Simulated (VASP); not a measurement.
# Sn4Au3 (a cell with a defect) in VASP: notebook

The runs below take Sn4Au3 (a cell with a defect) through single point, with PBEsol.

Everything below comes from runs of VASP 6.6.1. Logs are shortened: lines on timing, memory, paths and dates and some standing lists are left out, and cuts for length are marked.

### 1 The cell of the first run

The cell holds a defect, 7 atoms: a = 4.298 Å, b = 8.596 Å, c = 5.628 Å, α = 90.00°, β = 90.00°, γ = 120.00°.

### 2 Single point, PBEsol (hop of Au into the vacancy)

File INCAR:

```
ALGO = Fast
EDIFF = 1E-7
ENCUT = 520
GGA = PS
ISIF = 2
ISMEAR = 0
LASPH = T
LCHARG = F
LREAL = F
LWAVE = F
NBANDS = 54
NELM = 100
PREC = Accurate
SIGMA = 0.05
```

File KPOINTS:

```
k-points
0
Gamma
  4 4 3
```

File POSCAR:

```
Sn4Au3
1.0
    4.2979446690      0.0000000000      0.0000000000
   -4.2979446689      7.4442585348      0.0000000000
    0.0000000000      0.0000000000      5.6279769667
Sn Au
4 3
Direct
    0.3648293497      0.3648293497      0.2604959133
    0.6452884012      0.1452884790      0.7361657705
    0.3040938599      0.8040937821      0.2524775791
    0.6790413009      0.6790413009      0.7711415711
    0.0155193428      0.0155193428      1.0034127775
   -0.0014040351     -0.0014040351      0.4867319138
   -0.0073679182      0.4926320040      0.6145746545
```

Potentials or basis: VASP PAW PBE potentials, release 64 (Sn_d, Au).

Launch:

```console
cat potpaw_PBE.64/Sn_d/POTCAR potpaw_PBE.64/Au/POTCAR > POTCAR
mpirun -np 1 vasp_std > vasp.out
```

OUTCAR:

```text
EDIFF = 1E-7
   ENCUT = 520
   GGA = PS
   ISIF = 2
   ISMEAR = 0
   LASPH = T
   LREAL = F
   NELM = 100
   PREC = Accurate

 ion  position               nearest neighbor table
   1  0.365  0.365  0.260-   5 2.98   6 3.01   7 3.08   7 3.08   4 3.61   4 3.71
   2  0.645  0.145  0.736-   7 2.67   6 2.79   6 2.79   5 2.80   5 2.80   3 3.72
   3  0.304  0.804  0.252-   6 2.91   6 2.91   5 3.01   5 3.01   7 3.09   4 3.58   4 3.58   2 3.72
                             4 3.74   4 3.74
   4  0.679  0.679  0.771-   7 2.71   7 2.71   5 2.83   6 2.87   3 3.58   3 3.58   1 3.61   1 3.71
                             3 3.74   3 3.74
   5  0.016  0.016  0.003-   6 2.72   2 2.80   2 2.80   4 2.83   6 2.91   1 2.98   3 3.01   3 3.01

   6  0.999  0.999  0.487-   5 2.72   2 2.79   2 2.79   4 2.87   3 2.91   3 2.91   5 2.91   1 3.01

   7  0.993  0.493  0.615-   2 2.67   4 2.71   4 2.71   1 3.08   1 3.08   3 3.09

  LATTYP: Found a simple orthorhombic cell.
 ALAT       =     4.2979446690
 B/A-ratio  =     1.3094577525
 C/A-ratio  =     1.7320508076

  Lattice vectors:

 A1 = (  -4.2979446690,   0.0000000000,   0.0000000000)
 A2 = (   0.0000000000,   0.0000000000,   5.6279769667)
 A3 = (   0.0000000001,   7.4442585348,   0.0000000000)

Analysis of symmetry for initial positions (statically):
=====================================================================
 Subroutine PRICEL returns:
 Original cell was already a primitive cell.

 Routine SETGRP: Setting up the symmetry group for a
 simple orthorhombic supercell.

 Subroutine GETGRP returns: Found  2 space group operations
 (whereof  2 operations were pure point group operations)
 out of a pool of  8 trial point group operations.

The static configuration has the point symmetry C_1h.

Analysis of symmetry for dynamics (positions and initial velocities):
=====================================================================
 Subroutine PRICEL returns:
 Original cell was already a primitive cell.

 Routine SETGRP: Setting up the symmetry group for a
 simple orthorhombic supercell.

 Subroutine GETGRP returns: Found  2 space group operations
 (whereof  2 operations were pure point group operations)
 out of a pool of  8 trial point group operations.

The dynamic configuration has the point symmetry C_1h.

 Subroutine INISYM returns: Found  2 space group operations
 (whereof  2 operations are pure point group operations),
 and found     1 'primitive' translations

----------------------------------------------------------------------------------------

                                     Primitive cell

  volume of cell :     180.0672

  direct lattice vectors                    reciprocal lattice vectors
     4.297944669  0.000000000  0.000000000     0.232669352  0.134331713  0.000000000
    -4.297944669  7.444258535  0.000000000     0.000000000  0.134331713  0.000000000
     0.000000000  0.000000000  5.627976967     0.000000000  0.000000000  0.177683741

  length of vectors
     4.297944669  8.595889338  5.627976967     0.268663426  0.134331713  0.177683741

  position of ions in fractional coordinates (direct lattice)
     0.364829350  0.364829350  0.260495913
     0.645288401  0.145288479  0.736165771
     0.304093860  0.804093782  0.252477579
     0.679041301  0.679041301  0.771141571
     0.015519343  0.015519343  0.003412778
     0.998595965  0.998595965  0.486731914
     0.992632082  0.492632004  0.614574654

  ion indices of the primitive-cell ions
   primitive index   ion index
                 1           1
                 2           2
                 3           3
                 4           4
                 5           5
                 6           6
                 7           7

----------------------------------------------------------------------------------------

 KPOINTS: k-points

Automatic generation of k-mesh.
 Grid dimensions read from file:
 generate k-points for:    4    4    3

 Generating k-lattice:

  Cartesian coordinates                     Fractional coordinates (reciprocal lattice)
     0.058167338  0.033582928  0.000000000     0.250000000  0.000000000  0.000000000
     0.000000000  0.033582928  0.000000000     0.000000000  0.250000000  0.000000000
     0.000000000  0.000000000  0.059227914     0.000000000  0.000000000  0.333333333

  Length of vectors
     0.067165856  0.033582928  0.059227914

  Shift w.r.t. Gamma in fractional coordinates (k-lattice)
     0.000000000  0.000000000  0.000000000

 Subroutine IBZKPT returns following result:
 ===========================================

 Found     21 irreducible k-points:

 Following reciprocal coordinates:
            Coordinates               Weight
  0.000000  0.000000  0.000000      1.000000
  0.250000 -0.000000  0.000000      4.000000
  0.500000 -0.000000  0.000000      1.000000
  0.000000  0.250000  0.000000      2.000000
  0.250000  0.250000  0.000000      2.000000
  0.500000  0.250000  0.000000      2.000000
[... 13 lines left out ...]
  0.000000  0.500000  0.333333      2.000000
  0.500000  0.500000  0.333333      2.000000
   k-points           NKPTS =     21   k-points in BZ     NKDIM =     21   number of bands    NBANDS=     54
   number of dos      NEDOS =    301   number of ions     NIONS =      7
   total plane-waves  NPLWV =  86016
   dimension x,y,z NGX =    32 NGY =   64 NGZ =   42
   dimension x,y,z NGXF=    64 NGYF=  128 NGZF=   84
   ions per type =               4   3
   NGX,Y,Z   is equivalent  to a cutoff of  12.38, 12.38, 12.41 a.u.
   NGXF,Y,Z  is equivalent  to a cutoff of  24.76, 24.76, 24.81 a.u.
 SYSTEM =  unknown system
   PREC   = accura    normal or accurate (medium, high low for compatibility)
   ISTART =      0    job   : 0-new  1-cont  2-samecut
   ICHARG =      2    charge: 1-file 2-atom 10-const
   ISPIN  =      1    spin polarized calculation?
   LNONCOLLINEAR =      F non collinear calculations
   LSORBIT =      F    spin-orbit coupling
   LASPH  =      T    aspherical Exc in radial PAW
   ENCUT  =  520.0 eV  38.22 Ry    6.18 a.u.   7.99 15.98 10.46*2*pi/ulx,y,z
   NELM   =    100;   NELMIN=  2; NELMDL= -5     # of ELM steps
   EDIFF  = 0.1E-06   stopping-criterion for ELM
   LREAL  =      F    real-space projection
   EDIFFG = 0.1E-05   stopping-criterion for IOM
   NSW    =      0    number of steps for IOM
   IBRION =     -1    ionic relax: 0-MD 1-quasi-New 2-CG
   NFREE  =      0    steps in history (QN), initial steepest desc. (CG)
   ISIF   =      2    stress and relaxation
   ISYM   =      2    0-nonsym 1-usesym 2-fastsym
   POTIM  = 0.5000    time-step for ionic-motion
   TEBEG  =    0.0;   TEEND  =   0.0 temperature during run
   PSTRESS=    0.0 pullay stress
   NELECT =      89.0000    total number of electrons
   NUPDOWN=      -1.0000    fix difference up-down
   EMIN   =  10.00;   EMAX   =-10.00  energy-range for DOS
   EFERMI =   0.00;   METHOD = LEGACY
   ISMEAR =     0;   SIGMA  =   0.05  broadening in eV -4-tet -1-fermi 0-gaus
   EFERMI_NEDOS =   21; number of points for ismear=-14 and -15
   IALGO  =     68    algorithm
   IMIX   =      4    mixing-type and parameters
     AMIX     =   0.40;   BMIX     =  1.00
     AMIX_MAG =   1.60;   BMIX_MAG =  1.00
  volume/ion in A,a.u.               =      25.72       173.59
  Fermi-wavevector in a.u.,A,eV,Ry     =   1.294375  2.446013 22.795276  1.675406
  Thomas-Fermi vector in A             =   2.425961
   LORBIT       =      0    0 simple, 1 ext, 2 COOP (PROOUT), +10 PAW based schemes
   GGA     = PS    functional components
   LHFCALC =     F    Hartree Fock is set to
   AEXX    =    0.0000 exact exchange contribution
   IVDW    =     0    specifies the selected vdW correction
   LEPSILON=     F    determine dielectric tensor
   LRPA    =     F    only Hartree local field effects (RPA)
 non-spin polarized calculation
 RMM-DIIS sequential band-by-band and
 Gauss-broadening in eV      SIGMA  =   0.05
  energy-cutoff  :      520.00
  volume of cell :      180.07
 maximum number of plane-waves:      4892
   NGX = 15   NGY = 31   NGZ = 21

 number of electron      89.0000024 magnetization

 Free energy of the ion-electron system (eV)
  ---------------------------------------------------
  ext. energy  EPLUGINS =         0.00000000
  ---------------------------------------------------
  free energy    TOTEN  =       -29.27051787 eV

  energy without entropy =      -29.26575155  energy(sigma->0) =      -29.26813471

 E-fermi :   6.9736     XC(G=0): -10.5303

 val. band max:        6.9568000944   @ k =   0.0000  -0.2500   0.3333
 cond. band min:       6.9773671275   @ k =   0.2500  -0.0000   0.0000
 fundamental gap:      0.0205670331
 Fermi energy:         6.9736091956

 k-point     1 :       0.0000    0.0000    0.0000
  band No.  band energies     occupation
      1     -14.4869      2.00000
      2     -14.4765      2.00000
      3     -14.4620      2.00000
      4     -14.4568      2.00000
      5     -14.4540      2.00000
      6     -14.4476      2.00000
[... 46 lines left out ...]
     53      11.1577      0.00000
     54      11.5390      0.00000

 k-point     2 :       0.2500   -0.0000    0.0000
  band No.  band energies     occupation
      1     -14.4827      2.00000
      2     -14.4773      2.00000
      3     -14.4629      2.00000
      4     -14.4597      2.00000
      5     -14.4511      2.00000
      6     -14.4478      2.00000
[... 46 lines left out ...]
     53      11.3704      0.00000
     54      12.1960      0.00000

 k-point     3 :       0.5000   -0.0000    0.0000
  band No.  band energies     occupation
      1     -14.4782      2.00000
      2     -14.4769      2.00000
      3     -14.4640      2.00000
      4     -14.4593      2.00000
      5     -14.4562      2.00000
      6     -14.4495      2.00000
[... 46 lines left out ...]
     53      11.4564      0.00000
     54      11.7329      0.00000
[... 913 lines left out ...]
 k-point    20 :       0.0000    0.5000    0.3333
  band No.  band energies     occupation
      1     -14.4865      2.00000
      2     -14.4747      2.00000
      3     -14.4582      2.00000
      4     -14.4553      2.00000
      5     -14.4458      2.00000
      6     -14.4418      2.00000
[... 46 lines left out ...]
     53      11.0979      0.00000
     54      12.0290      0.00000

 k-point    21 :       0.5000    0.5000    0.3333
  band No.  band energies     occupation
      1     -14.4770      2.00000
      2     -14.4768      2.00000
      3     -14.4591      2.00000
      4     -14.4526      2.00000
      5     -14.4517      2.00000
      6     -14.4446      2.00000
[... 46 lines left out ...]
     53      12.5235      0.00000
     54      12.7660      0.00000

------------------------ aborting loop because EDIFF is reached ----------------------------------------

  FORCE on cell =-STRESS in cart. coord.  units (eV):
  Direction    XX          YY          ZZ          XY          YZ          ZX
  --------------------------------------------------------------------------------------
  -------------------------------------------------------------------------------------
  Total       -2.3147478     -4.1172545     -4.7008574     -0.0000000      0.1484322      0.0000000
  in kB      -20.5958484    -36.6339472    -41.8266497     -0.0000000      1.3207001      0.0000000
  external PRESSURE =     -33.0188151 kB  Pullay stress =       0.0000000 kB

 VOLUME and BASIS-vectors are now :
 -----------------------------------------------------------------------------
  energy-cutoff  :      520.00
  volume of cell :      180.07
      direct lattice vectors                 reciprocal lattice vectors
     4.297944669  0.000000000  0.000000000     0.232669352  0.134331713  0.000000000
    -4.297944669  7.444258535  0.000000000     0.000000000  0.134331713  0.000000000
     0.000000000  0.000000000  5.627976967     0.000000000  0.000000000  0.177683741

 POSITION                                       TOTAL-FORCE (eV/Angst)
 -----------------------------------------------------------------------------------
      0.00000      2.71588      1.46606        -0.000000     -0.045763      0.249892
      2.14897      1.08156      4.14312         0.000000      0.133605      0.036742
     -2.14897      5.98588      1.42094         0.000000      0.020787      0.188553
      0.00000      5.05496      4.33997        -0.000000     -0.150911      0.338484
      0.00000      0.11553      0.01921         0.000000      0.098741      0.097980
      0.00000      7.43381      2.73932        -0.000000     -0.142647      0.144905
      2.14897      3.66728      3.45881         0.000000      0.086188     -1.056556
 -----------------------------------------------------------------------------------
    total drift:                               -0.000127     -0.000174      0.001314

  FREE ENERGIE OF THE ION-ELECTRON SYSTEM (eV)
  ---------------------------------------------------
  free  energy   TOTEN  =       -29.2705178724 eV

  energy  without entropy=      -29.2657515547  energy(sigma->0) =      -29.26813471
```

It took 5.9 min on 1 thread of Intel Xeon Platinum 8259CL at 2.50GHz (Skylake/Cascade Lake), shared host; peak memory 0.37 GiB.

Results:

- Free energy: -29.2705 eV
- Pressure: -3.3 GPa
- Largest force: 1.060 eV/Å
- Band gap on the k mesh: none (metal or under the smearing width)

Forces in eV/Å, atoms in the order of the input:
```
Sn   0.000 -0.046  0.250
Sn   0.000  0.134  0.037
Sn   0.000  0.021  0.189
Sn   0.000 -0.151  0.338
Au   0.000  0.099  0.098
Au   0.000 -0.143  0.145
Au   0.000  0.086 -1.057
```

Caveat: the k mesh is coarse (spacing up to 0.42 Å⁻¹), so the values aren't converged; the PAW data sets were made with another functional, which shifts forces and pressure a little. The run has no spin-orbit coupling, so splittings on Au are missing.

(Continued in part 2 of 2.)
